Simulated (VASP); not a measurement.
# GaP: convergence, rigid-band doping

GaP, F-43m (no. 216), 2 atoms in the cell. PBE, rigid bands at a fixed Fermi level; PAW potentials Ga_d, P (PBE set). VASP 6.6.1.

Wanted: carrier densities within 10 %.

Carrier densities: for Fermi levels at -0.1, 0 and 0.05 eV from the valence top, then at -0.05, 0 and 0.1 eV from the conduction bottom; negative numbers are holes.

POSCAR:
```
GaP
1.0
    0.0000000000      2.7252500000      2.7252500000
    2.7252500000      0.0000000000      2.7252500000
    2.7252500000      2.7252500000      0.0000000000
Ga P
1 1
Direct
    0.0000000000      0.0000000000      0.0000000000
    0.7500000000      0.7500000000      0.7500000000
```

The series start from k mesh: 15 × 15 × 15; Cutoff ENCUT (eV): 400. Each series keeps the choices made before it, and each single choice may use up half of a tolerance.

## k mesh

| k mesh | Carrier densities, largest deviation | Time (s) |
|---|---|---|
| 7 × 7 × 7 | 1678 % | 14 |
| 10 × 10 × 10 | 584 % | 17 |
| 15 × 15 × 15 | 196 % | 25 |
| 20 × 20 × 20 | 81 % | 40 |
| 27 × 27 × 27 | 19 % | 65 |
| 36 × 36 × 36 (reference) | 0 % | 134 |

## Cutoff ENCUT (eV)

| Cutoff ENCUT (eV) | Carrier densities, largest deviation | Time (s) |
|---|---|---|
| 250 | 1.6 % | 61 |
| 300 | 1.1 % | 94 |
| 350 | 0.26 % | 113 |
| 400 | 0.064 % | 134 |
| 500 | 0.13 % | 186 |
| 600 | 0.18 % | 195 |
| 750 (reference) | 0 % | 314 |

## Question

The rows run from the loosest to the tightest. For each series: choose the loosest value from which every tighter one stays within half of the tolerance.

## Answer

- k mesh: 36 × 36 × 36, the tightest run, since the next looser one already misses (convergence isn't shown beyond it)
- Cutoff ENCUT (eV): 250

## All choices together

| Input | Carrier densities, largest deviation | Time (s) |
|---|---|---|
| the mesh of a ground-state run (naive) | 1677 % | 14 |
| chosen settings | 1.6 % | 61 |
| reference settings throughout | 0 % | 314 |

The chosen settings stay within the tolerance of the reference run, but the reference itself isn't shown to be converged in: k mesh.

Values of the reference run: Carrier densities: -2.73e20, -3.27e19, -5.61e18, 6.22e18, 3.24e19, 2.86e20 cm^-3.

## The input

INCAR.step1:
```
  ALGO = Normal
  EDIFF = 1E-6
  ENCUT = 250
  GGA = PE
  ISMEAR = 0
  KPAR = 2
  LASPH = T
  LCHARG = T
  LREAL = F
  LWAVE = F
  NBANDS = 16
  NELM = 120
  PREC = Accurate
  SIGMA = 0.02
```

INCAR.step2, as INCAR.step1 but for:
```
- LCHARG = T
- LWAVE = F
+ ICHARG = 11
+ ISTART = 0
+ LCHARG = F
+ LWAVE = T
```

INCAR.step3:
```
  ALGO = None
  EDIFF = 1E-6
  EFERMI = 4.5554
  ENCUT = 250
  GGA = PE
  ICHARG = 11
  ISMEAR = -1
  ISTART = 1
  KPAR = 2
  LASPH = T
  LCHARG = F
  LREAL = F
  LWAVE = F
  NBANDS = 16
  NELM = 1
  PREC = Accurate
  SIGMA = 0.02585
```

INCAR.step4, as INCAR.step3 but for:
```
- EFERMI = 4.5554
+ EFERMI = 4.6554
```

INCAR.step5 to INCAR.step8 change the same tags: EFERMI = 4.7054, 6.2014, 6.2514, 6.3514.

KPOINTS.step1:
```
k-points
0
Gamma
  7 7 7
```

KPOINTS.step2:
```
Automatic mesh
0
Gamma
  36 36 36
  0 0 0
```

Commands (each step's output is kept before the next begins):
```
cat potpaw_PBE.64/Ga_d/POTCAR potpaw_PBE.64/P/POTCAR > POTCAR
cp INCAR.step1 INCAR
cp KPOINTS.step1 KPOINTS
mpirun -np 2 vasp_std > vasp.out
cp INCAR.step2 INCAR
cp KPOINTS.step2 KPOINTS
mpirun -np 2 vasp_std > vasp.out
cp INCAR.step3 INCAR
mpirun -np 2 vasp_std > vasp.out
cp INCAR.step4 INCAR
mpirun -np 2 vasp_std > vasp.out
cp INCAR.step5 INCAR
mpirun -np 2 vasp_std > vasp.out
cp INCAR.step6 INCAR
mpirun -np 2 vasp_std > vasp.out
cp INCAR.step7 INCAR
mpirun -np 2 vasp_std > vasp.out
cp INCAR.step8 INCAR
mpirun -np 2 vasp_std > vasp.out
```

The chosen input took VASP 6.6.1 61 s on 2 cores (AMD EPYC 9R45 (Zen 5)), a shared host.

## An input that fails: Fermi levels taken from another run whose energies lie 1 eV higher

It runs to its end, but against the starting run it is off by 80475 % in the carrier densities.

Changed tags against the starting input:
```
(step 3)
- EFERMI = 4.5545
+ EFERMI = 5.5545
(step 4)
- EFERMI = 4.6545
+ EFERMI = 5.6545
(step 5)
- EFERMI = 4.7045
+ EFERMI = 5.7045
(step 6)
- EFERMI = 6.2055
+ EFERMI = 7.2055
(step 7)
- EFERMI = 6.2555
+ EFERMI = 7.2555
(step 8)
- EFERMI = 6.3555
+ EFERMI = 7.3555
```
